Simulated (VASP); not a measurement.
# HfO2: which input changes matter, part 3 of 3

Which changes to a sound input spoil a run on HfO2, which are harmless, and which give a warning? All runs use PBE. The start is a cell from a database of measured crystal structures.

VASP 6.6.1, plane waves and PAW; the level of theory is named at each step.

So far. Step 2 (Reference run): The pressure is -6.00 GPa and the largest force 0.000 eV/Å, so the cell is not at a minimum at these settings. Step 3 (Self-consistent run (PBE), changed input): Against the reference run the energy at zero smearing moves by -0.00 meV an atom and the pressure by +0.01 GPa.

## (8) Total energy, forces and stress (PBE), changed input

Level of this step: PBE; plane waves and PAW (Hf_pv, O) (VASP).

A single point gives energy, forces and stress at these settings. Some settings are moved from the usual, to see what they do.

The input, INCAR:

```
SYSTEM = HfO2
PREC = Medium
ENCUT = 400
EDIFF = 1E-06
NELM = 100
ISMEAR = -1
SIGMA = 0.05
LREAL = .FALSE.
ALGO = Normal
GGA = PE
NBANDS = 17
LASPH = .TRUE.
LORBIT = 11
LWAVE = .FALSE.
LCHARG = .FALSE.
KPAR = 4
ISIF = 2
NELECT = 21
```

The input, POSCAR:

```
HfO2
1.0
    0.0000000000      2.5575000000      2.5575000000
    2.5575000000      0.0000000000      2.5575000000
    2.5575000000      2.5575000000      0.0000000000
Hf O
1 2
Direct
    0.0000000000      0.0000000000      0.0000000000
    0.2500000000      0.2500000000      0.2500000000
    0.7500000000      0.7500000000      0.7500000000
```

The input, KPOINTS:

```
Automatic mesh
0
Gamma
9 9 9
0 0 0
```

Potentials, in the order of the species: Hf_pv and O (PBE family, release 64).

Command:

```sh
$ mpirun -np 4 vasp_std
```

What it wrote:

```text
[... set-up lines as in an earlier step ...]
 entering main loop
       N       E                     dE             d eps       ncg     rms          rms(c)
DAV:   1     0.621165119607E+02    0.62117E+02   -0.10101E+04  1198   0.964E+02
DAV:   2    -0.334241019477E+02   -0.95541E+02   -0.93694E+02  1574   0.252E+02
DAV:   3    -0.361376318596E+02   -0.27135E+01   -0.26868E+01  1357   0.382E+01
DAV:   4    -0.361538107503E+02   -0.16179E-01   -0.16174E-01  1619   0.331E+00
DAV:   5    -0.361539276408E+02   -0.11689E-03   -0.11688E-03  1393   0.249E-01BRMIX: very serious problems
 the old and the new charge density differ
 old charge density:    22.00000 new   20.99998
BRMIX: very serious problems
 the old and the new charge density differ
BRMIX: very serious problems
 the old and the new charge density differ
 old charge density:    22.00000 new   20.99998
 old charge density:    22.00000 new   20.99998
BRMIX: very serious problems
 the old and the new charge density differ
 old charge density:    22.00000 new   20.99998
    0.427E+01
DAV:   6    -0.335378903937E+02    0.26160E+01   -0.77037E+00  1227   0.209E+01    0.340E+01
DAV:   7    -0.334066742292E+02    0.13122E+00   -0.61270E-01  1307   0.597E+00    0.198E+01
DAV:   8    -0.333998040329E+02    0.68702E-02   -0.15629E-01  1314   0.331E+00    0.357E+00
DAV:   9    -0.333911909135E+02    0.86131E-02   -0.42969E-02  1252   0.146E+00    0.135E+00
DAV:  10    -0.333906700977E+02    0.52082E-03   -0.46066E-03  1274   0.496E-01    0.440E-02
DAV:  11    -0.333906597649E+02    0.10333E-04   -0.25853E-04  1491   0.127E-01    0.131E-01
DAV:  12    -0.333906627895E+02   -0.30246E-05   -0.19124E-05  1420   0.308E-02    0.409E-02
DAV:  13    -0.333906642116E+02   -0.14221E-05   -0.13360E-06  1185   0.956E-03    0.137E-03
DAV:  14    -0.333906642878E+02   -0.76213E-07   -0.21208E-07   824   0.309E-03
   1 F= -.33390664E+02 E0= -.33374407E+02  d E =-.325155E-01
```

Elapsed: 2.4 s, on 4 MPI ranks of Intel Xeon 6975P-C (Granite Rapids), shared host; peak memory 0.44 GiB.

From OUTCAR (step 8):

```text
NELECT = 21

   ENCUT  =  400.0 eV  29.40 Ry    5.42 a.u.   5.90  5.90  5.90*2*pi/ulx,y,z

 E-fermi :   2.5104

 k-point     1 :       0.0000    0.0000    0.0000
  band No.  band energies     occupation
    ...
      4     -15.1093      2.00000
      5     -12.4511      2.00000
      6      -1.5187      2.00000
      7      -1.5181      2.00000
      8      -1.5181      2.00000
      9       2.6987      0.04522
     10       2.6999      0.04415
     11       2.6999      0.04415
     12       8.2268      0.00000
     13       8.2268      0.00000
    ...

  Total      -10.3417179    -10.3417179    -10.3417179      0.0000000     -0.0000000      0.0000000
  in kB     -495.2521228   -495.2521228   -495.2521228      0.0000000     -0.0000000      0.0000000
  external PRESSURE =    -495.2521228 kB  Pullay stress =       0.0000000 kB

 POSITION                                       TOTAL-FORCE (eV/Angst)
 -----------------------------------------------------------------------------------
      0.00000      0.00000      0.00000        -0.000000      0.000000      0.000000
      1.27875      1.27875      1.27875         0.000000      0.000000     -0.000000
      3.83625      3.83625      3.83625        -0.000000     -0.000000      0.000000
 -----------------------------------------------------------------------------------
    total drift:                                0.000000      0.000000     -0.000000

  FREE ENERGIE OF THE ION-ELECTRON SYSTEM (eV)
  ---------------------------------------------------
  free  energy   TOTEN  =       -33.3906642878 eV

  energy  without entropy=      -33.3581487391  energy(sigma->0) =      -33.37440651

[... 5 parts as in an earlier step ...]

[... 11 further parts left out ...]
```

The run converged; its settings lie outside those of the reference runs, so its numbers are set aside.

Settings moved from the usual: ENCUT = 400, PREC = Medium and NELECT = 21.0.

NELECT differs from the neutral count, so the cell is charged against a uniform background: another system, not a numerical setting. The cutoff falls from 520 to 400 eV, which shrinks the basis; the stress suffers most (Pulay stress), and PAW energies need not rise evenly as the basis shrinks. PREC = Medium changes the FFT grids.

## (9) Full relaxation (PBE)

Properties are meant for the cell that this level of theory prefers, so cell and atoms are relaxed first (ISIF = 3) until forces and stress are small; EDIFFG sets the threshold.

Changes to INCAR since step 8:

```diff
@@ -1,4 +1,4 @@
 SYSTEM = HfO2
-PREC = Medium
-ENCUT = 400
+PREC = Accurate
+ENCUT = 520
 EDIFF = 1E-06
@@ -16,3 +16,5 @@
 KPAR = 4
-ISIF = 2
-NELECT = 21
+IBRION = 2
+NSW = 60
+ISIF = 3
+EDIFFG = -0.01
```

POSCAR is that of step 8.

KPOINTS is that of step 8.

Command:

```sh
$ mpirun -np 4 vasp_std
```

What it wrote:

```text
[... set-up lines as in an earlier step ...]
 entering main loop
       N       E                     dE             d eps       ncg     rms          rms(c)
[... 14 cycles as in an earlier step ...]
   1 F= -.30233561E+02 E0= -.30233561E+02  d E =-.302336E+02
 curvature:   0.00 expect dE= 0.000E+00 dE for cont linesearch  0.000E+00
 trial: gam= 0.00000 g(F)=  0.538E-48 g(S)=  0.758E-01 ort = 0.000E+00 (trialstep = 0.100E+01)
 search vector abs. value=  0.758E-01
 bond charge predicted
       N       E                     dE             d eps       ncg     rms          rms(c)
DAV:   1    -0.306165320322E+02   -0.38297E+00   -0.98632E+00  1240   0.277E+01    0.972E+00
DAV:   2    -0.302786897504E+02    0.33784E+00   -0.13255E+00  1215   0.822E+00    0.309E+00
DAV:   3    -0.302270583665E+02    0.51631E-01   -0.66991E-02  1252   0.225E+00    0.191E+00
DAV:   4    -0.302154842458E+02    0.11574E-01   -0.39572E-02  1293   0.157E+00    0.145E+00
DAV:   5    -0.302159432646E+02   -0.45902E-03   -0.10687E-03  1459   0.263E-01    0.233E+00
DAV:   6    -0.302153718570E+02    0.57141E-03   -0.18642E-03  1348   0.293E-01    0.821E-02
DAV:   7    -0.302153728804E+02   -0.10233E-05   -0.66687E-05  1421   0.707E-02    0.666E-02
DAV:   8    -0.302153744999E+02   -0.16196E-05   -0.76761E-07  1187   0.691E-03    0.428E-02
DAV:   9    -0.302153732529E+02    0.12470E-05   -0.72726E-06  1241   0.221E-02    0.259E-02
DAV:  10    -0.302153730980E+02    0.15497E-06   -0.17178E-07   616   0.355E-03
   2 F= -.30215373E+02 E0= -.30215373E+02  d E =0.181877E-01
 trial-energy change:    0.018188  1 .order    0.020128   -0.075766    0.116021
 step:   0.4097(harm=  0.3951)  dis= 0.00000  next Energy=   -30.249216 (dE=-0.157E-01)
 bond charge predicted
       N       E                     dE             d eps       ncg     rms          rms(c)
DAV:   1    -0.303887608959E+02   -0.17339E+00   -0.34003E+00  1224   0.161E+01    0.595E+00
DAV:   2    -0.302724904877E+02    0.11627E+00   -0.48953E-01  1199   0.498E+00    0.186E+00
DAV:   3    -0.302538894325E+02    0.18601E-01   -0.27957E-02  1236   0.134E+00    0.118E+00
DAV:   4    -0.302495006955E+02    0.43887E-02   -0.15104E-02  1290   0.957E-01    0.837E-01
DAV:   5    -0.302496118543E+02   -0.11116E-03   -0.29726E-04  1489   0.139E-01    0.122E+00
DAV:   6    -0.302494357733E+02    0.17608E-03   -0.46264E-04  1392   0.151E-01    0.624E-02
DAV:   7    -0.302494354575E+02    0.31572E-06   -0.16204E-05  1393   0.341E-02    0.479E-02
DAV:   8    -0.302494340649E+02    0.13926E-05   -0.55855E-07   977   0.639E-03    0.130E-02
DAV:   9    -0.302494339497E+02    0.11526E-06   -0.14695E-06   914   0.102E-02
   3 F= -.30249434E+02 E0= -.30249434E+02  d E =-.158732E-01
 curvature:  -0.20 expect dE=-0.818E-06 dE for cont linesearch -0.818E-06
 trial: gam=-0.00734 g(F)=  0.923E-48 g(S)=  0.414E-05 ort = 0.560E-03 (trialstep = 0.882E+00)
 search vector abs. value=  0.327E-09
 reached required accuracy - stopping structural energy minimisation
```

It took 9.4 s on 4 MPI ranks; peak memory 0.68 GiB; 35 s of CPU time.

Parts of OUTCAR (step 9):

```text
   NELECT =      22.0000    total number of electrons

 E-fermi :   5.3134

 k-point     1 :       0.0000    0.0000    0.0000
  band No.  band energies     occupation
    ...
      7      -1.0672      2.00000
      8      -1.0672      2.00000
      9       3.6590      2.00000
     10       3.6590      2.00000
     11       3.6590      2.00000
     12       8.1421      0.00000
     13       8.1421      0.00000
     14      10.0890      0.00000
     15      14.6668      0.00000
     16      14.6668      0.00000
    ...

  Total       -0.0092682     -0.0092682     -0.0092682      0.0000000      0.0000000      0.0000000
  in kB       -0.4550212     -0.4550212     -0.4550212      0.0000000      0.0000000      0.0000000
  external PRESSURE =      -0.4550212 kB  Pullay stress =       0.0000000 kB

 POSITION                                       TOTAL-FORCE (eV/Angst)
 -----------------------------------------------------------------------------------
      0.00000      0.00000      0.00000         0.000000      0.000000     -0.000000
      1.26819      1.26819      1.26819        -0.000000     -0.000000     -0.000000
      3.80457      3.80457      3.80457         0.000000      0.000000      0.000000
 -----------------------------------------------------------------------------------
    total drift:                                0.000000      0.000000      0.000000

  FREE ENERGIE OF THE ION-ELECTRON SYSTEM (eV)
  ---------------------------------------------------
  free  energy   TOTEN  =       -30.2494339497 eV

  energy  without entropy=      -30.2494339497  energy(sigma->0) =      -30.24943395

[... 8 parts as in an earlier step ...]

[... 10 further parts left out ...]
```

CONTCAR:

```
HfO2
   1.00000000000000
    -0.0000000000000000    2.5363824776550614    2.5363824776550614
     2.5363824776550614    0.0000000000000000    2.5363824776550614
     2.5363824776550614    2.5363824776550614   -0.0000000000000000
  Hf              O
     1     2
Direct
     0.0000000000000000    0.0000000000000000    0.0000000000000000
     0.2500000000000000    0.2500000000000000    0.2500000000000000
     0.7500000000000000    0.7500000000000000    0.7500000000000000
```

The run keeps the 48 symmetry operations of its start, so it cannot find a distortion of lower symmetry.

The steps of the relaxation:

| step | energy less that of the first step (eV) | largest force (eV/Å) | pressure (GPa) | volume (Å³) |
| --- | --- | --- | --- | --- |
| 1 | 0.0000 | 0.0000 | -6.00 | 33.46 |
| 2 | 0.0182 | 0.0000 | 9.77 | 31.47 |
| 3 | -0.0159 | 0.0000 | -0.05 | 32.63 |

| conventional cell, symmetrised | before | after | change |
| --- | --- | --- | --- |
| a (Å) | 5.115 | 5.073 | -0.8 % |
| b (Å) | 5.115 | 5.073 | -0.8 % |
| c (Å) | 5.115 | 5.073 | -0.8 % |
| volume (Å³/atom) | 11.15 | 10.88 | -2.5 % |

The relaxed structure:

```xyz
3
Lattice="0.0000 2.5364 2.5364 2.5364 0.0000 2.5364 2.5364 2.5364 0.0000" Properties=species:S:1:pos:R:3 pbc="T T T"
Hf    0.0000    0.0000    0.0000
O     1.2682    1.2682    1.2682
O     3.8046    3.8046    3.8046
```

This step gave:

- bands: 17
- irreducible k-points: 35
- free energy (TOTEN): -30.25 eV
- Fermi energy: 5.313 eV
- pressure: -0.04550 GPa
- valence top at k: -0.4444, 0.4444, 0
- conduction bottom at k: 0.4444, 0.4444, 0
- least direct gap at k: -0.4444, 0.4444, 0
- SCF cycles over all ionic steps: 33
- gap on the k-mesh: 3.908 eV
- least direct gap on the k-mesh: 4.023 eV

It ends with forces that vanish by symmetry and a pressure of -0.05 GPa.

## (10) Side by side

```
                                  changed           job                                ended  energy (meV/atom)  pressure (GPa)  volume (%)
                   k = 7×7×7, NBANDS = 13  single point                            converged              -0.00           +0.01           -
              ISPIN = 2, MAGMOM = 1.0 1.0  single point                              refused                  -               -           -
             EDIFF = 1e-08, PREC = Medium  single point                            converged              -0.14           +0.02           -
  ISMEAR = -4, SIGMA = 0.1, NELECT = 23.0    relaxation  converged, with a warning or advice                  -               -       +28.7
                  POTIM = 2.0, IBRION = 3    relaxation                              crashed                  -               -           -
ENCUT = 400, PREC = Medium, NELECT = 21.0  single point  converged, with a warning or advice                  -               -           -
```

## (11) Summary of results

```json
{
  "k = 7×7×7, NBANDS = 13 (single point)": "converged, -0.00 meV/atom",
  "ISPIN = 2, MAGMOM = 1.0 1.0 (single point)": "refused",
  "EDIFF = 1e-08, PREC = Medium (single point)": "converged, -0.14 meV/atom",
  "ISMEAR = -4, SIGMA = 0.1, NELECT = 23.0 (relaxation)": "converged, with a warning or advice, volume +28.7 %",
  "POTIM = 2.0, IBRION = 3 (relaxation)": "crashed",
  "ENCUT = 400, PREC = Medium, NELECT = 21.0 (single point)": "converged, with a warning or advice"
}
```

In words: Changes that show themselves, by a stop, a warning or no convergence: ISPIN = 2, MAGMOM = 1.0 1.0; ISMEAR = -4, SIGMA = 0.1, NELECT = 23.0; POTIM = 2.0, IBRION = 3; ENCUT = 400, PREC = Medium, NELECT = 21.0 (where several settings stand together, the step names the one at fault, if it is known). Changes with no effect beyond 1 meV an atom and 0.1 GPa here: k = 7×7×7, NBANDS = 13; EDIFF = 1e-08, PREC = Medium. Differences of single points are from the reference run, and of volumes from the sound relaxation.

[Lines on the potential files, build, host, timing and source positions are cut from VASP's logs without a mark.]

[Logs are printed without paths, hosts, clocks, repeated set-up lines and the standing remarks that a program may print on its own settings, such as how far it seeks lower states.]

[Hosts, paths, dates, database ids (printed as entryN), source tags and the programs' standing remarks are cut or masked in the printed files.]

[A measured line is paired with the nearest computed mode of its activity, which favours agreement.]

[In band tables of VASP the shares of atoms and orbitals are scaled to a sum of 1 inside the atoms' spheres.]
